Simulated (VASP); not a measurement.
# Li3Cu4C4O12 (a cell with a defect) in VASP: a series of runs

Runs on Li3Cu4C4O12 (a cell with a defect). Level: PBEsol. Tasks: single point.

All numbers are computed with VASP 6.6.1; they aren't measurements. Logs are shortened: lines on timing, memory, paths and dates and some standing lists are left out, and cuts for length are marked.

### Step 1. The cell of the first run

The cell holds a defect, 23 atoms: a = 5.277 Å, b = 5.876 Å, c = 9.119 Å, α = 90.00°, β = 90.00°, γ = 90.00°.

### Step 2. Single point, PBEsol

INCAR

```
PREC = Accurate
ENCUT = 520
EDIFF = 1E-7
ISMEAR = -1
SIGMA = 0.05
LREAL = Auto
LASPH = T
NELM = 60
ALGO = Normal
ISIF = 2
LWAVE = F
LCHARG = F
GGA = PS
NBANDS = 88
```

KPOINTS

```
Automatic mesh
0
Gamma
  2 2 1
```

POSCAR

```
Li3Cu4C4O12
1.0
   -5.2767030000      0.0000000000      0.0000000000
    0.0000000000     -5.8757940000      0.0000000000
    0.0000000000      0.0000000000      9.1192710000
Li Cu C O
3 4 4 12
Direct
    0.0100820531      0.1644543699      0.3775411434
    0.0332783558      0.7624671661      0.5951023936
    0.5566544109      0.3516971494      0.5834018969
    0.2530367921      0.2851359323     -0.0199906330
    0.2501751567      0.7642371397     -0.0007127763
    0.7357245613      0.7772055998      0.0046165971
    0.7790470678      0.2917903521      0.0068536180
    0.0165633730      0.7211791292      0.2609199792
    0.0134364204      0.2984958288      0.7101773815
    0.5054860961      0.2303348279      0.2598562977
    0.4966358728      0.8058995942      0.7227551413
    0.7954019773      0.7343007600      0.1900590519
    0.0310042085      0.7438313869      0.3961171896
    0.2269788540      0.6805378133      0.1927018070
    0.2375346879      0.2994829295      0.7655984782
   -0.0264559139      0.2458050776      0.5777106525
    0.8045554203      0.3436471735      0.7813124536
    0.3057212051      0.1894722654      0.1675462874
    0.4129093489      0.2741586924      0.3847347008
    0.7317827060      0.2541613950      0.2132297637
    0.7035643280      0.7941224624      0.7911378004
    0.4713170326      0.8107670214      0.5893563203
    0.2667764322      0.7971518402      0.7924865924
```

Potentials or basis: VASP PAW PBE potentials, release 64 (Li_sv, Cu, C, O).

Command:

```console
$ cat potpaw_PBE.64/Li_sv/POTCAR potpaw_PBE.64/Cu/POTCAR potpaw_PBE.64/C/POTCAR potpaw_PBE.64/O/POTCAR > POTCAR
$ mpirun -np 1 vasp_std > vasp.out
```

OUTCAR:

```text
PREC = Accurate
   ENCUT = 520
   EDIFF = 1E-7
   ISMEAR = -1
   LREAL = Auto
   LASPH = T
   NELM = 60
   ISIF = 2
   GGA = PS

 ion  position               nearest neighbor table
   1  0.010  0.164  0.378-  16 1.90  20 2.16  19 2.22
   2  0.033  0.762  0.595-  13 1.82  23 2.19
   3  0.557  0.352  0.583-  19 2.02  17 2.23
   4  0.253  0.285  0.980-  18 1.82  15 1.96   7 2.51   7 2.79
   5  0.250  0.764  0.999-  14 1.84  23 1.90   6 2.56   6 2.72
   6  0.736  0.777  0.005-  12 1.74  21 1.96   5 2.56   5 2.72
   7  0.779  0.292  0.007-  20 1.91  17 2.08   4 2.51   4 2.79
   8  0.017  0.721  0.261-  13 1.24  14 1.29  12 1.34
   9  0.013  0.298  0.710-  16 1.26  15 1.29  17 1.31
  10  0.505  0.230  0.260-  19 1.27  20 1.28  18 1.37
  11  0.497  0.806  0.723-  22 1.22  21 1.26  23 1.37
  12  0.795  0.734  0.190-   8 1.34   6 1.74
  13  0.031  0.744  0.396-   8 1.24   2 1.82
  14  0.227  0.681  0.193-   8 1.29   5 1.84
  15  0.238  0.299  0.766-   9 1.29   4 1.96
  16  0.974  0.246  0.578-   9 1.26   1 1.90
  17  0.805  0.344  0.781-   9 1.31   7 2.08   3 2.23
  18  0.306  0.189  0.168-  10 1.37   4 1.82
  19  0.413  0.274  0.385-  10 1.27   3 2.02   1 2.22
  20  0.732  0.254  0.213-  10 1.28   7 1.91   1 2.16
  21  0.704  0.794  0.791-  11 1.26   6 1.96
  22  0.471  0.811  0.589-  11 1.22
  23  0.267  0.797  0.792-  11 1.37   5 1.90   2 2.19

  LATTYP: Found a simple orthorhombic cell.
 ALAT       =     5.2767030000
 B/A-ratio  =     1.1135350995
 C/A-ratio  =     1.7282138108

  Lattice vectors:

 A1 = (  -5.2767030000,   0.0000000000,   0.0000000000)
 A2 = (   0.0000000000,  -5.8757940000,   0.0000000000)
 A3 = (   0.0000000000,   0.0000000000,   9.1192710000)

Analysis of symmetry for initial positions (statically):
=====================================================================
 Subroutine PRICEL returns:
 Original cell was already a primitive cell.

 Routine SETGRP: Setting up the symmetry group for a
 simple orthorhombic supercell.

 Subroutine GETGRP returns: Found  1 space group operations
 (whereof  1 operations were pure point group operations)
 out of a pool of  8 trial point group operations.

The static configuration has the point symmetry C_1 .

Analysis of symmetry for dynamics (positions and initial velocities):
=====================================================================
 Subroutine PRICEL returns:
 Original cell was already a primitive cell.

 Routine SETGRP: Setting up the symmetry group for a
 simple orthorhombic supercell.

 Subroutine GETGRP returns: Found  1 space group operations
 (whereof  1 operations were pure point group operations)
 out of a pool of  8 trial point group operations.

The dynamic configuration has the point symmetry C_1 .

 Subroutine INISYM returns: Found  1 space group operations
 (whereof  1 operations are pure point group operations),
 and found     1 'primitive' translations

----------------------------------------------------------------------------------------

                                     Primitive cell

  volume of cell :     282.7414

  direct lattice vectors                    reciprocal lattice vectors
    -5.276703000  0.000000000  0.000000000    -0.189512277  0.000000000  0.000000000
     0.000000000 -5.875794000  0.000000000     0.000000000 -0.170189765  0.000000000
     0.000000000  0.000000000  9.119271000     0.000000000  0.000000000  0.109657888

  length of vectors
     5.276703000  5.875794000  9.119271000     0.189512277  0.170189765  0.109657888

  position of ions in fractional coordinates (direct lattice)
     0.010082053  0.164454370  0.377541143
     0.033278356  0.762467166  0.595102394
     0.556654411  0.351697149  0.583401897
     0.253036792  0.285135932  0.980009367
     0.250175157  0.764237140  0.999287224
     0.735724561  0.777205600  0.004616597
[... 15 lines left out ...]
     0.471317033  0.810767021  0.589356320
     0.266776432  0.797151840  0.792486592

  ion indices of the primitive-cell ions
   primitive index   ion index
                 1           1
[... 49 lines left out ...]
 non-spin polarized calculation
  energy-cutoff  :      520.00
  volume of cell :      282.74
 maximum number of plane-waves:      7620
 NGX is ok and might be reduce to    40
   NGX = 19   NGY = 21   NGZ = 33

 number of electron     141.0000028 magnetization

 Free energy of the ion-electron system (eV)
  ---------------------------------------------------
  ext. energy  EPLUGINS =         0.00000000
  ---------------------------------------------------
  free energy    TOTEN  =      -150.88423534 eV

  energy without entropy =     -150.84468855  energy(sigma->0) =     -150.86446195

 E-fermi :   1.0917     XC(G=0):  -9.3365

 val. band max:        1.0364484651   @ k =   0.0000   0.5000   0.0000
 cond. band min:       1.1332880864   @ k =   0.0000   0.5000   0.0000
 fundamental gap:      0.0968396213
 Fermi energy:         1.0916985331

 k-point     1 :       0.0000    0.0000    0.0000
  band No.  band energies     occupation
      1     -42.9357      2.00000
      2     -42.8258      2.00000
      3     -42.7283      2.00000
      4     -21.6347      2.00000
      5     -21.4949      2.00000
      6     -21.4595      2.00000
[... 74 lines left out ...]
     81       6.8940      0.00000
     82       7.1939      0.00000

 k-point     2 :       0.5000    0.0000    0.0000
  band No.  band energies     occupation
      1     -42.9357      2.00000
      2     -42.8258      2.00000
      3     -42.7283      2.00000
      4     -21.5802      2.00000
      5     -21.4874      2.00000
      6     -21.4232      2.00000
[... 74 lines left out ...]
     81       6.9205      0.00000
     82       7.5035      0.00000

 k-point     3 :       0.0000    0.5000    0.0000
  band No.  band energies     occupation
      1     -42.9357      2.00000
      2     -42.8258      2.00000
      3     -42.7283      2.00000
      4     -21.5958      2.00000
      5     -21.5064      2.00000
      6     -21.4378      2.00000
[... 74 lines left out ...]
     81       7.3492      0.00000
     82       7.7354      0.00000

 k-point     4 :       0.5000    0.5000    0.0000
  band No.  band energies     occupation
      1     -42.9357      2.00000
      2     -42.8258      2.00000
      3     -42.7283      2.00000
      4     -21.5801      2.00000
      5     -21.4841      2.00000
      6     -21.4218      2.00000
[... 74 lines left out ...]
     81       7.9087      0.00000
     82       8.5348      0.00000
 [bands above 82 left out]

------------------------ aborting loop because EDIFF is reached ----------------------------------------

  FORCE on cell =-STRESS in cart. coord.  units (eV):
  Direction    XX          YY          ZZ          XY          YZ          ZX
  --------------------------------------------------------------------------------------
  -------------------------------------------------------------------------------------
  Total       -7.3727399     -1.6082950     -6.0753132     -0.4427645     -2.1043405      1.1740733
  in kB      -41.7782423     -9.1135368    -34.4262658     -2.5089619    -11.9244198      6.6529837
  external PRESSURE =     -28.4393483 kB  Pullay stress =       0.0000000 kB

 VOLUME and BASIS-vectors are now :
 -----------------------------------------------------------------------------
  energy-cutoff  :      520.00
  volume of cell :      282.74
      direct lattice vectors                 reciprocal lattice vectors
    -5.276703000  0.000000000  0.000000000    -0.189512277  0.000000000  0.000000000
     0.000000000 -5.875794000  0.000000000     0.000000000 -0.170189765  0.000000000
     0.000000000  0.000000000  9.119271000     0.000000000  0.000000000  0.109657888

 POSITION                                       TOTAL-FORCE (eV/Angst)
 -----------------------------------------------------------------------------------
     -0.05320     -0.96630      3.44290        -0.518660     -0.198676     -0.127907
     -0.17560     -4.48010      5.42690        -0.290471     -0.348079      0.392153
     -2.93730     -2.06650      5.32020         0.109470      0.291074     -0.001078
     -1.33520     -1.67540      8.93697        -0.701653      0.274610     -0.977601
     -1.32010     -4.49050      9.11277         0.180545      0.438577     -0.880222
     -3.88220     -4.56670      0.04210        -0.235660      0.086581     -2.568500
[... 15 lines left out ...]
     -2.48700     -4.76390      5.37450        -0.695813      0.134949     -2.358272
     -1.40770     -4.68390      7.22690        -0.801995     -0.192930      1.497908
 -----------------------------------------------------------------------------------
    total drift:                                0.015084     -0.002526      0.003584

  FREE ENERGIE OF THE ION-ELECTRON SYSTEM (eV)
  ---------------------------------------------------
  free  energy   TOTEN  =      -150.8842353430 eV

  energy  without entropy=     -150.8446885520  energy(sigma->0) =     -150.86446195
```

Wall time 9.9 min (1 thread of Intel Xeon 8259CL, shared host); peak memory 0.38 GiB.

Results:

| Item | Value |
| --- | --- |
| Free energy | -150.8842 eV |
| Largest force | 4.297 eV/Å |
| Band gap on the k mesh | zero (an odd number of electrons rules out a gap without spin polarisation) |

Forces on the atoms (eV/Å):
```
Li  -0.519 -0.199 -0.128
Li  -0.290 -0.348  0.392
Li   0.109  0.291 -0.001
Cu  -0.702  0.275 -0.978
Cu   0.181  0.439 -0.880
Cu  -0.236  0.087 -2.568
Cu   0.166 -0.261 -1.087
C    0.203  0.130 -0.870
C    0.933  0.734 -0.044
C    4.040 -1.406 -0.409
C    3.384  0.324  1.261
O   -0.775 -0.238  1.787
O    0.977 -0.392  0.880
O   -0.163 -0.302 -1.169
O   -0.225 -0.232  1.190
O   -0.177 -0.037 -1.348
O    0.127  0.202  2.492
O   -0.894  0.419 -0.638
O   -1.952  0.558  0.955
O   -0.918  0.434 -0.065
O   -1.772 -0.418  2.086
O   -0.696  0.135 -2.358
O   -0.802 -0.193  1.498
```

Caveat: the k points lie up to 0.69 Å⁻¹ apart, too coarse for converged energies and pressures of a metal; the cutoff is under 1.25 times the usual one of these potentials, so pressure, stress and relaxed cells hold a basis-set (Pulay) error; the PAW data sets were made with another functional, which shifts forces and pressure a little; an odd number of electrons without spin polarisation forces a metal; a magnetic or distorted state may lie lower; semilocal functionals often make such compounds metallic where correlation or magnetic order opens a gap, which also shifts bond lengths.

(Continued in part 2 of 2.)

The gap in the log of VASP goes by the Fermi energy; the results here count the filled bands.